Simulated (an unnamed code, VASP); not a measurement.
# Cross-check of SiNi between VASP and the unnamed code, part 2 of 3

Aim: how closely do two programs agree when they are given the same cell, functional and k mesh? The cell is a member of a volume series, scaled by 0.94 from a relaxed one, so a pressure remains.

VASP 6.6.1 and the unnamed code.

So far: The starting structure; VASP: single point, PBEsol, DFT+U, volume scaled by 0.94.

## 3. The unnamed code: single point, PBEsol, DFT+U, volume scaled by 0.94

Level of this step: the unnamed code beside VASP: Kohn-Sham DFT, plane waves, PBEsol, DFT+U (unnamed code).

The unnamed code runs on its default PAW (the set named soft_2) files.

The same cell, functional, mesh and smearing now go to the unnamed code, which takes its cutoff from its data sets.

input.yaml

```yaml
crystal:
  lattice:
    - [4.9337315794, 0.0, 0.0]
    - [0.0, 3.2389271579, 0.0]
    - [0.0, 0.0, 5.3492711698]
  atoms:
    - { symbol: Si, position: [0.3197511308, 0.75, 0.0869212313] }
    - { symbol: Si, position: [0.1802488692, 0.25, 0.5869212313] }
    - { symbol: Si, position: [0.8197511308, 0.75, 0.4130787687] }
    - { symbol: Si, position: [0.6802488692, 0.25, 0.9130787687] }
    - { symbol: Ni, position: [0.0098935867, 0.25, 0.1872423958], spin: 1.0 }
    - { symbol: Ni, position: [0.4901064133, 0.75, 0.6872423958], spin: 1.0 }
    - { symbol: Ni, position: [0.5098935867, 0.25, 0.3127576042], spin: 1.0 }
    - { symbol: Ni, position: [0.9901064133, 0.75, 0.8127576042], spin: 1.0 }
hamiltonian:
  xc: pbesol
  pseudopotentials: { kind: paw }
  hubbard: { sites: [{ species: Ni, l: d, u_eff: 4.0 }] }
magnetization:
  spin_polarized: true
kpoints:
  mp_grid: { grid: [5, 7, 4] }
scf:
  occupations: { method: gaussian, width: 0.05 }
  n_extra_bands: 10
output:
  forces: true
  stress: true
  eigenvalues: true
```

Started as:

```
$ dft run input.yaml --threads 4 --pin off --max-ram 9216MiB --backend cpu --events-out ev --progress --plain --runs-dir out
```

Numbers of over 12 decimals in the logs are rounded to 6 here.

The log of the run:

```text
Warning: the band count 54 (scf.n_extra_bands) hosts the net moment |M| = 4.0000 μB (N_el = 88) but caps the reachable moment at 2·n_bands − N_el = 20.0000 μB, below the 56 bands that the automatic rule leaves for it — a moment growing past the seed, or the majority channel's smearing tail, pins there with fewer empty majority states than that count leaves; raise or omit scf.n_extra_bands unless the cap is intended
Si: projections on atomic orbitals take those of the free atom [Ne] 3s2 3p2, of charge +0.00 (hamiltonian.pseudopotentials.projection_atoms); the dataset's partial waves leave at most 6.1e-8 of an orbital's norm unspanned inside its sphere
Ni: projections on atomic orbitals take those of the free atom [Ne] 3s2 3p6 3d8 4s2, of charge +0.00 (hamiltonian.pseudopotentials.projection_atoms); the dataset's partial waves leave at most 1.6e-6 of an orbital's norm unspanned inside its sphere
scf.n_extra_bands = 10 over 44 filled bands (N_el = 88.0): the run solves 54 bands
Engine: dft, x86_64-unknown-linux-gnu
Pseudopotentials: kind: paw
Pseudopotential: Si, paw, valence charge 4, recommended cutoff 420 eV (normal), Si.paw
Pseudopotential: Ni, paw, valence charge 18, recommended cutoff 420 eV (normal), Ni.paw
Functional definition: PBEsol
  exchange = pbesol_x
  correlation = pbesol_c
Crystal: 8 atoms, lattice volume = 85.481 Å³
Basis set: ecut = 420 eV, 1703 PW (Γ), exchange–correlation on 72×48×72 points (8 copies of the dense FFT grid, shifted against one another)
Bands: 54, of which v1, the nominal top of the filled ones, is band 44 counted from 1 (43 counted from 0)
Symmetry: 8 space group operations
Space group: Pnma (ITA 62), of the structure as read, at distance tolerance 4.4e-5 Å
Magnetic group: BNS 62.441 (UNI 539), of the structure as read, at distance tolerance 4.4e-5 Å
k-points: 36 of 140
Non-local potential: Si, projectors of the file, l = 0: 2, l = 1: 2, l = 2: 2
Non-local potential: Ni, projectors of the file, l = 0: 3, l = 1: 2, l = 2: 3, l = 3: 1
PAW form: soft (Blöchl's): semilocal exchange-correlation on the pseudo side does not see the compensation charge
PAW frozen core: Si, regenerated for the run's functional, and the local potential with it (the file was generated under x = pbe(κ = 0.804, μ = 0.219515), c = pbe(β = 0.066725))
PAW frozen core: Ni, regenerated for the run's functional, and the local potential with it (the file was generated under x = pbe(κ = 0.804, μ = 0.219515), c = pbe(β = 0.066725))
PAW one-centre angular grid: Si, 110 points (default); XC on 64 Gauss nodes
PAW one-centre angular grid: Ni, 590 points (default); XC on 64 Gauss nodes
Initial density: superposition of atomic densities (chi_scale 0.1, normalization cell)
Starting moments: Σ|m| = 4 μB on 4 of 8 sites
Initial wavefunctions: pseudopotential atomic-orbital guess
Functional: x = pbesol(κ = 0.804, μ = 0.123457), c = pbesol(β = 0.046)
SCF iter   1: F=—  HF=-25702.588250 eV  |F-HF|=—  |Δ(HF+E_count)|=         —  Δρ=1.27e-1 (↑3.50e-2 ↓1.27e-1)  dr2=1.11e1  dr2_m=4.27e0  M=0.321 μB ∫|m|=1.303 μB  β_m=0.30  ethr=3.10e-3  ⟨swp⟩=7.2  Hψ=15260  notcnv=0  defer=4
preconditioner: auto → Kerker (q_TF=auto, 2.742 Å⁻¹)  [metal: Δε(μ)=0.036 eV  Ē_g=9.247 eV  σ=0.050 eV  W_gap=0.37  n_scr=34 (ndim 8)  ℏωp=30.1 eV  f_vac=0.000  D(μ)=1.56/eV (n_scr^D=8)]
spin=Collinear: Kerker preconditioning applied to the charge; magnetization (m = ρ↑ − ρ↓) channel mixes plain (no charge-response kernel on spin).
SCF iter   2: F=—  HF=-25702.447176 eV  |F-HF|=—  |Δ(HF+E_count)|=   1.41e-1  Δρ=6.04e-2 (↑5.56e-2 ↓6.04e-2)  dr2=2.13e0  dr2_m=2.29e0  M=0.295 μB ∫|m|=1.193 μB  β_m=0.30  ethr=3.10e-3  ⟨swp⟩=2.7  Hψ=6676  notcnv=0  defer=288
SCF iter   3: F=—  HF=-25702.503645 eV  |F-HF|=—  |Δ(HF+E_count)|=   5.65e-2  Δρ=5.23e-2 (↑3.91e-2 ↓5.23e-2)  dr2=1.47e0  dr2_m=1.46e0  M=0.175 μB ∫|m|=0.983 μB  β_m=0.30  ethr=2.42e-3  ⟨swp⟩=2.0  Hψ=4246  notcnv=0  defer=288
SCF iter   4: F=—  HF=-25702.228750 eV  |F-HF|=—  |Δ(HF+E_count)|=   2.75e-1  Δρ=4.58e-2 (↑4.58e-2 ↓1.99e-2)  dr2=4.25e-1  dr2_m=8.25e-1  M=0.147 μB ∫|m|=0.880 μB  β_m=0.30  ethr=1.67e-3  ⟨swp⟩=2.7  Hψ=6235  notcnv=0  defer=288
SCF iter   5: F=—  HF=-25702.371177 eV  |F-HF|=—  |Δ(HF+E_count)|=   1.42e-1  Δρ=2.87e-2 (↑2.87e-2 ↓2.29e-2)  dr2=2.43e-2  dr2_m=5.18e-1  M=0.139 μB ∫|m|=0.708 μB  β_m=0.30  ethr=4.83e-4  ⟨swp⟩=2.4  Hψ=5606  notcnv=0  defer=288
SCF iter   6: F=—  HF=-25702.468422 eV  |F-HF|=—  |Δ(HF+E_count)|=   9.72e-2  Δρ=2.42e-2 (↑2.42e-2 ↓1.67e-2)  dr2=4.18e-2  dr2_m=3.27e-1  M=0.113 μB ∫|m|=0.589 μB  β_m=0.30  ethr=2.76e-5  ⟨swp⟩=2.0  Hψ=7248  notcnv=0  defer=288
SCF iter   7: F=—  HF=-25702.501150 eV  |F-HF|=—  |Δ(HF+E_count)|=   3.27e-2  Δρ=1.78e-2 (↑1.55e-2 ↓1.78e-2)  dr2=2.14e-3  dr2_m=2.17e-1  M=0.085 μB ∫|m|=0.474 μB  β_m=0.30  ethr=2.76e-5  ⟨swp⟩=2.3  Hψ=5862  notcnv=0  defer=288
SCF iter   8: F=—  HF=-25702.533511 eV  |F-HF|=—  |Δ(HF+E_count)|=   3.24e-2  Δρ=1.42e-2 (↑1.27e-2 ↓1.42e-2)  dr2=1.09e-3  dr2_m=1.41e-1  M=0.064 μB ∫|m|=0.388 μB  β_m=0.30  ethr=2.44e-6  ⟨swp⟩=2.0  Hψ=6410  notcnv=0  defer=288
Mixer restart at iter 8: flushing history
[...]
SCF iter  17: F=-25702.580447 eV  HF=-25702.580447 eV  |F-HF|=0.00e0  |Δ(HF+E_count)|=  2.00e-10  Δρ=7.91e-8 (↑7.91e-8 ↓4.42e-8)  dr2=7.46e-12  dr2_m=1.33e-12  M=0.000 μB ∫|m|=0.000 μB  ethr=1.00e-12  ⟨swp⟩=1.2  Hψ=9350  notcnv=0
SCF 1 converged in 17 iterations: F = -25702.580447 eV  dr2 = 7.46e-12
  greatest PAW one-centre occupation: 1.002 electrons in one spin orbital (limit 2), on the Ni atom at site 7 (counted from 0), in its partial waves of l = 1
Symmetry: 1 space group operations
k-points: 71 of 140 (time reversal used)
SCF iter   1: F=—  HF=-25702.579399 eV  |F-HF|=—  |Δ(HF+E_count)|=         —  Δρ=1.29e-1 (↑3.60e-2 ↓1.29e-1)  dr2=1.10e1  dr2_m=4.54e0  M=0.315 μB ∫|m|=1.350 μB  β_m=0.30  ethr=3.10e-3  ⟨swp⟩=7.0  Hψ=29914  notcnv=0  defer=9
preconditioner: auto → Kerker (q_TF=auto, 2.742 Å⁻¹)  [metal: Δε(μ)=0.039 eV  Ē_g=9.248 eV  σ=0.050 eV  W_gap=0.40  n_scr=34 (ndim 8)  ℏωp=30.1 eV  f_vac=0.000  D(μ)=1.50/eV (n_scr^D=8)]
spin=Collinear: Kerker preconditioning applied to the charge; magnetization (m = ρ↑ − ρ↓) channel mixes plain (no charge-response kernel on spin).
SCF iter   2: F=—  HF=-25702.439102 eV  |F-HF|=—  |Δ(HF+E_count)|=   1.40e-1  Δρ=6.22e-2 (↑5.70e-2 ↓6.22e-2)  dr2=2.13e0  dr2_m=2.44e0  M=0.293 μB ∫|m|=1.235 μB  β_m=0.46  ethr=3.10e-3  ⟨swp⟩=2.7  Hψ=13143  notcnv=0  defer=574
SCF iter   3: F=—  HF=-25703.034228 eV  |F-HF|=—  |Δ(HF+E_count)|=   5.95e-1  Δρ=6.54e-2 (↑1.18e-2 ↓6.54e-2)  dr2=3.77e0  dr2_m=8.17e-1  M=0.058 μB ∫|m|=0.723 μB  β_m=0.47  ethr=2.42e-3  ⟨swp⟩=2.1  Hψ=11639  notcnv=0  defer=574
SCF iter   4: F=—  HF=-25702.524744 eV  |F-HF|=—  |Δ(HF+E_count)|=   5.09e-1  Δρ=1.26e-2 (↑1.26e-2 ↓6.15e-3)  dr2=1.29e-1  dr2_m=1.32e-2  M=-0.001 μB ∫|m|=0.199 μB  β_m=0.73  ethr=2.42e-3  ⟨swp⟩=2.8  Hψ=12580  notcnv=0  defer=572
SCF iter   5: F=—  HF=-25702.590854 eV  |F-HF|=—  |Δ(HF+E_count)|=   6.61e-2  Δρ=6.65e-3 (↑6.65e-3 ↓5.36e-3)  dr2=7.56e-2  dr2_m=4.10e-4  M=0.002 μB ∫|m|=0.030 μB  β_m=0.79  ethr=1.46e-4  ⟨swp⟩=2.4  Hψ=11703  notcnv=0  defer=590
SCF iter   6: F=—  HF=-25702.580188 eV  |F-HF|=—  |Δ(HF+E_count)|=   1.07e-2  Δρ=7.74e-4 (↑7.74e-4 ↓6.67e-4)  dr2=1.04e-3  dr2_m=1.71e-5  M=-0.001 μB ∫|m|=0.004 μB  β_m=0.89  ethr=8.59e-5  ⟨swp⟩=2.0  Hψ=10807  notcnv=0  defer=590
an SCF from ferromagnetic starting moments (0.00, 0.00, 0.00, 0.00, 1.00, 1.00, 1.00, 1.00 Bohr magnetons, atom by atom) was given up at its iteration 6, 0.26 meV above the state that the run had reached, since its moments had collapsed: that state stands; the SCF set out from the atoms and, under a Hubbard term, can stand on another filling of the shells than the run's state, so that by this SCF it is not known whether that order lies lower
WARN: the starting moments were not kept: the SCF closed with an absolute magnetisation of 1.2e-6 μB, where they sum to 4 μB in size (4 sites). That is at most 0.1 of that sum. Measured as dr2_m measures the in/out step, that magnetisation stands 1.4e-13 eV from none, at or under the dr2_threshold of 1.0e-7 eV: it is no larger than a step whose dr2_m would equal this threshold. The system may hold no moment; this SCF [...]
SCF converged after 17 iterations
Magnetization: 0.0000 μB (44.0000 up, 44.0000 down)
Absolute magnetization: 0.0000 μB (∫|ρ↑−ρ↓|, with the PAW one-centre terms)
Spin contamination: 0.0000 ħ² per cell (⟨S²⟩ above its minimum at these occupations)
Per-site moments (μB) at R_I (Å): [(3.020460401502213e-8, 0.903361), (3.0204604176198044e-8, 0.903361), (3.020460398771726e-8, 0.903361), (3.020460405312621e-8, 0.903361), (-3.578134061945542e-8, 0.903361), (-3.578134046810062e-8, 0.903361), (-3.5781340493881026e-8, 0.903361), (-3.578134043119411e-8, 0.903361)]
Free energy (F): -25702.580447 eV
Harris-Foulkes:  -25702.580447 eV  (|F-HF|=0.00e0)
Internal energy: -25702.579001 eV  (E = F + TS)
E sigma→0 (E₀):  -25702.579724 eV
Entropy (-TS):   -0.001447 eV (-0.181 meV/atom)
Fermi energy:    16.786347 eV
--- Per-component energies (eV) ---
  E_band       = -1136.263373
  E_kinetic    = 1342.963780
  E_local      = -17230.601592  (includes V_loc(G=0)·N_el)
  E_nonlocal   = 2662.113350
  E_hartree    = 7462.399386
  E_xc         = -575.850092
  E_vxc        = -649.964444  (∫ρ·V_xc dr)
  E_hubbard    = 7.085175  (on-site DFT+U / exact-exchange correction)
  E_vhub       = -57.832577  (the Hubbard potential's part of the band-sum identity)
  E_paw        = -8388.832927  (= ΣΔE_a)
  E_vpaw       = -2127.742221  (= ΣTr[D̂ρ^β])
  E_aug_tail   = 0.001811  (compensation charges beyond the density's cutoff)
  E_ewald      = -10982.773291
  E_core_change = 0.915398  (= ΣΔE_core)
  E_smearing   = -0.001447  (= −TS)
  E_closure    = 0.000000  (closes the sum)
  Σ components = -25702.580447   (vs F -25702.580447, Δ=0.00e0)
--- Forces (eV/Å), atoms counted from 1 ---
  atom   1  Si     0.25251862     0.00000000     0.05068191
  atom   2  Si    -0.25251862     0.00000000     0.05068191
  atom   3  Si     0.25251862     0.00000000    -0.05068191
  atom   4  Si    -0.25251862     0.00000000    -0.05068191
  atom   5  Ni     0.13332031     0.00000000    -0.17821268
  atom   6  Ni    -0.13332031     0.00000000    -0.17821268
  atom   7  Ni     0.13332031     0.00000000     0.17821268
  atom   8  Ni    -0.13332031     0.00000000     0.17821268
  max |Σ_I F_I| component: 8.33e-17 eV/Å
--- Stress (GPa, compression-positive) ---
       23.163843       0.000000       0.000000
        0.000000      22.727900       0.000000
        0.000000       0.000000      22.525656
  P = ⅓ Tr σ = 22.8058 GPa (228.058 kbar)
--- Band table (eV; the first three rows and the last of 72) ---
  k-point 0 ↑: bands = [... 40 lower, 14.5767, 15.2387, 15.5463, 15.5858, 17.5805, 18.6038, 20.6004, 21.2176, ... 6 higher]
  k-point 1 ↑: bands = [... 40 lower, 14.9303, 14.9608, 15.4265, 16.3924, 18.0403, 19.4479, 19.5574, 20.8755, ... 6 higher]
  k-point 2 ↑: bands = [... 40 lower, 14.9843, 14.9843, 16.5629, 16.5629, 17.8979, 17.8979, 20.8527, 20.8527, ... 6 higher]
  k-point 35 ↓: bands = [... 40 lower, 14.1667, 14.1667, 14.3276, 14.3276, 19.0123, 19.0123, 19.9613, 19.9613, ... 6 higher]
Occupation matrices written to <dir>
```

Elapsed: 12 s, on 4 threads of Intel Xeon 6975P-C (Granite Rapids), shared host; peak memory 0.83 GiB.

In the SCF lines HF is the Harris–Foulkes energy and dr2 the Hartree energy of the density residual, in eV; the loop may stop once dr2 is under the threshold and the program's other checks hold. Hψ counts applications of the Hamiltonian.

The run ends at a pressure of 22.81 GPa, with forces up to 0.26 eV/Å.

## 4. Comparison

Known differences besides the potentials themselves: U acts on the PAW sphere in VASP and on atomic orbitals in the unnamed code, so only states and trends compare; the data sets hold 88 valence electrons in the unnamed code (default PAW (the set named soft_2) files) and 56 in VASP; the cutoff is 420 eV in the unnamed code and 400 eV in VASP; the unnamed code makes its cores anew for this functional, VASP keeps those of its PBE data sets. Total energies have different zeros and are not compared.

Compared:

```
                                        quantity  unnamed  VASP  difference
                                  pressure (GPa)   22.81  14.14       +8.67
pressure without the unnamed code's Pulay correction (GPa)   22.74  14.14       +8.60
```

Forces (eV/Å; atoms numbered as in POSCAR):

```
atom        unnamed x, y, z           VASP x, y, z
 Si1    0.253, 0.000, 0.051    0.098, 0.000, 0.072
 Si2   -0.253, 0.000, 0.051   -0.098, 0.000, 0.072
 Si3   0.253, 0.000, -0.051   0.098, 0.000, -0.072
 Si4  -0.253, 0.000, -0.051  -0.098, 0.000, -0.072
 Ni5   0.133, 0.000, -0.178   0.112, 0.000, -0.151
 Ni6  -0.133, 0.000, -0.178  -0.112, 0.000, -0.151
 Ni7    0.133, 0.000, 0.178    0.112, 0.000, 0.151
 Ni8   -0.133, 0.000, 0.178   -0.112, 0.000, 0.151
```

The forces differ by 65 meV/Å r.m.s., which is 71.2 % of the r.m.s. force of 0.09 eV/Å (both taken over all components). The unnamed code's pressure holds a Pulay correction of 0.07 GPa; VASP's holds none.

## 5. VASP: single point, PBEsol, DFT+U, volume scaled by 0.96

With cell and atoms fixed, the geometry can't cause a difference; cores, projectors, grids and the points listed under the comparison can. The cell compared in this pair holds 87.30 Å³, against 85.48 Å³ for the pair before.

INCAR

```
SYSTEM = SiNi
PREC = Accurate
ENCUT = 400
EDIFF = 1E-06
NELM = 100
ISMEAR = 0
SIGMA = 0.05
LREAL = .FALSE.
ALGO = Normal
GGA = PS
NBANDS = 43
ISPIN = 2
MAGMOM = 0 0 0 0 1 1 1 1
LDAU = .TRUE.
LDAUTYPE = 2
LDAUL = -1 2
LDAUU = 0 4
LDAUJ = 0 0
LDAUPRINT = 1
LASPH = .TRUE.
LMAXMIX = 4
LORBIT = 11
LWAVE = .FALSE.
LCHARG = .FALSE.
KPAR = 4
ISIF = 2
```

POSCAR

```
SiNi
1.0
    4.9684773127      0.0000000000      0.0000000000
    0.0000000000      3.2617372557      0.0000000000
    0.0000000000      0.0000000000      5.3869433347
Si Ni
4 4
Direct
    0.3197511308      0.7500000000      0.0869212313
    0.1802488692      0.2500000000      0.5869212313
    0.8197511308      0.7500000000      0.4130787687
    0.6802488692      0.2500000000      0.9130787687
    0.0098935867      0.2500000000      0.1872423958
    0.4901064133      0.7500000000      0.6872423958
    0.5098935867      0.2500000000      0.3127576042
    0.9901064133      0.7500000000      0.8127576042
```

KPOINTS

```
Automatic mesh
0
Gamma
5 7 4
0 0 0
```

The projector-augmented-wave data sets are Si and Ni (PBE family, release 64).

Started as:

```
$ mpirun -np 4 vasp_std
```

The log of the run:

```text
[banner, memory and clock lines left out]
running    4 mpi-ranks, on    1 nodes
[...]
[... a notice as in an earlier step ...]

 LDA part: xc-table for (Slater+PW92), standard interpolation
 POSCAR, INCAR and KPOINTS ok, starting setup
[...]
entering main loop
       N       E                     dE             d eps       ncg     rms          rms(c)
DAV:   1     0.349718857605E+03    0.34972E+03   -0.20097E+04  6192   0.131E+03
DAV:   2    -0.132055281189E+02   -0.36292E+03   -0.34116E+03  6206   0.305E+02
DAV:   3    -0.456221680876E+02   -0.32417E+02   -0.31345E+02  6813   0.109E+02
DAV:   4    -0.464558889489E+02   -0.83372E+00   -0.82993E+00  7380   0.172E+01
[...]
DAV:  13    -0.426821887620E+02   -0.94742E-04   -0.24017E-04  7586   0.203E-01    0.361E-02
DAV:  14    -0.426821847632E+02    0.39988E-05   -0.33392E-05  7503   0.572E-02    0.148E-02
DAV:  15    -0.426821849207E+02   -0.15743E-06   -0.52837E-06  5825   0.203E-02
   1 F= -.42682185E+02 E0= -.42682122E+02  d E =-.126523E-03  mag=    -0.0001
```

OUTCAR, selected parts (step 5):

```text
  Total        4.9971262      4.8089745      4.6982204      0.0000000      0.0000000      0.0000000
  in kB       91.7098969     88.2568371     86.2242204      0.0000000      0.0000000      0.0000000
  external PRESSURE =      88.7303182 kB  Pullay stress =       0.0000000 kB

 POSITION                                       TOTAL-FORCE (eV/Angst)
 -----------------------------------------------------------------------------------
      1.58868      2.44630      0.46824         0.063572     -0.000000      0.047318
      0.89556      0.81543      3.16171        -0.063572     -0.000000      0.047318
      4.07291      2.44630      2.22523         0.063572     -0.000000     -0.047318
      3.37980      0.81543      4.91870        -0.063572     -0.000000     -0.047318
      0.04916      0.81543      1.00866         0.073031     -0.000000     -0.098605
      2.43508      2.44630      3.70214        -0.073031     -0.000000     -0.098605
      2.53339      0.81543      1.68481         0.073031      0.000000      0.098605
      4.91932      2.44630      4.37828        -0.073031      0.000000      0.098605
 -----------------------------------------------------------------------------------
    total drift:                                0.000000     -0.000000      0.000000

  FREE ENERGIE OF THE ION-ELECTRON SYSTEM (eV)
  ---------------------------------------------------
  free  energy   TOTEN  =       -42.6821849207 eV

  energy  without entropy=      -42.6820583975  energy(sigma->0) =      -42.68212166

[... 2 parts as in an earlier step ...]

[... 2 further parts left out ...]
[key lines of the parts left out:]
E-fermi :  11.5416
```

The run ends at a pressure of 8.87 GPa, with forces up to 0.12 eV/Å.

## 6. The unnamed code: single point, PBEsol, DFT+U, volume scaled by 0.96

The same cell, functional, mesh and smearing now go to the unnamed code, which takes its cutoff from its data sets.

The cell is a member of a volume series, scaled by 0.96 from a relaxed one, so a pressure remains.

input.yaml, as its differences from that of step 3:

```diff
@@ -2,5 +2,5 @@
   lattice:
-    - [4.9337315794, 0.0, 0.0]
-    - [0.0, 3.2389271579, 0.0]
-    - [0.0, 0.0, 5.3492711698]
+    - [4.9684773127, 0.0, 0.0]
+    - [0.0, 3.2617372557, 0.0]
+    - [0.0, 0.0, 5.3869433347]
   atoms:
```

Started as:

```
$ dft run input.yaml --threads 4 --pin off --max-ram 9216MiB --backend cpu --events-out ev --progress --plain --runs-dir out
```

The log of the run:

```text
[...]
Crystal: 8 atoms, lattice volume = 87.300 Å³
Basis set: ecut = 420 eV, 1713 PW (Γ), exchange–correlation on 72×48×80 points (8 copies of the dense FFT grid, shifted against one another)
Bands: 54, of which v1, the nominal top of the filled ones, is band 44 counted from 1 (43 counted from 0)
Symmetry: 8 space group operations
[...]
k-point 1 ↑: bands = [... 40 lower, 14.5319, 14.5536, 15.0121, 15.9684, 17.5779, 18.9162, 19.0726, 20.3634, ... 6 higher]
  k-point 2 ↑: bands = [... 40 lower, 14.5802, 14.5802, 16.1195, 16.1195, 17.4441, 17.4441, 20.3016, 20.3016, ... 6 higher]
  k-point 35 ↓: bands = [... 40 lower, 13.7896, 13.7896, 13.9439, 13.9439, 18.5294, 18.5294, 19.4553, 19.4553, ... 6 higher]
Occupation matrices written to <dir>
[key lines of the parts left out:]
SCF converged after 17 iterations
Magnetization: 0.0000 μB (44.0000 up, 44.0000 down)
Free energy (F): -25702.805244 eV
Fermi energy:    16.346050 eV
P = ⅓ Tr σ = 16.9130 GPa (169.130 kbar)
```

Wall time 14 s (4 threads); peak memory 0.81 GiB.

The run ends at a pressure of 16.91 GPa, with forces up to 0.21 eV/Å.

## 7. Side by side

Both answers:

```
                                        quantity  unnamed  VASP  difference
                                  pressure (GPa)   16.91  8.87       +8.04
pressure without the unnamed code's Pulay correction (GPa)   16.85  8.87       +7.97
```

Forces (eV/Å; atoms numbered as in POSCAR):

```
atom        unnamed x, y, z           VASP x, y, z
 Si1    0.209, 0.000, 0.028    0.064, 0.000, 0.047
 Si2   -0.209, 0.000, 0.028   -0.064, 0.000, 0.047
 Si3   0.209, 0.000, -0.028   0.064, 0.000, -0.047
 Si4  -0.209, 0.000, -0.028  -0.064, 0.000, -0.047
 Ni5   0.092, 0.000, -0.124   0.073, 0.000, -0.099
 Ni6  -0.092, 0.000, -0.124  -0.073, 0.000, -0.099
 Ni7    0.092, 0.000, 0.124    0.073, 0.000, 0.099
 Ni8   -0.092, 0.000, 0.124   -0.073, 0.000, 0.099
```

The forces differ by 61 meV/Å r.m.s., which is 102.9 % of the r.m.s. force of 0.06 eV/Å (both taken over all components). The unnamed code's pressure holds a Pulay correction of 0.07 GPa; VASP's holds none.

(Part 2 of 3 ends here.)

[Lines on the potential files, build, host, timing and source positions are cut from VASP's logs without a mark.]

[Logs are printed without paths, hosts, clocks, repeated set-up lines and the standing remarks that a program may print on its own settings, such as how far it seeks lower states.]

[Hosts, paths, dates, database ids (printed as entryN), source tags and the programs' standing remarks are cut or masked in the printed files.]
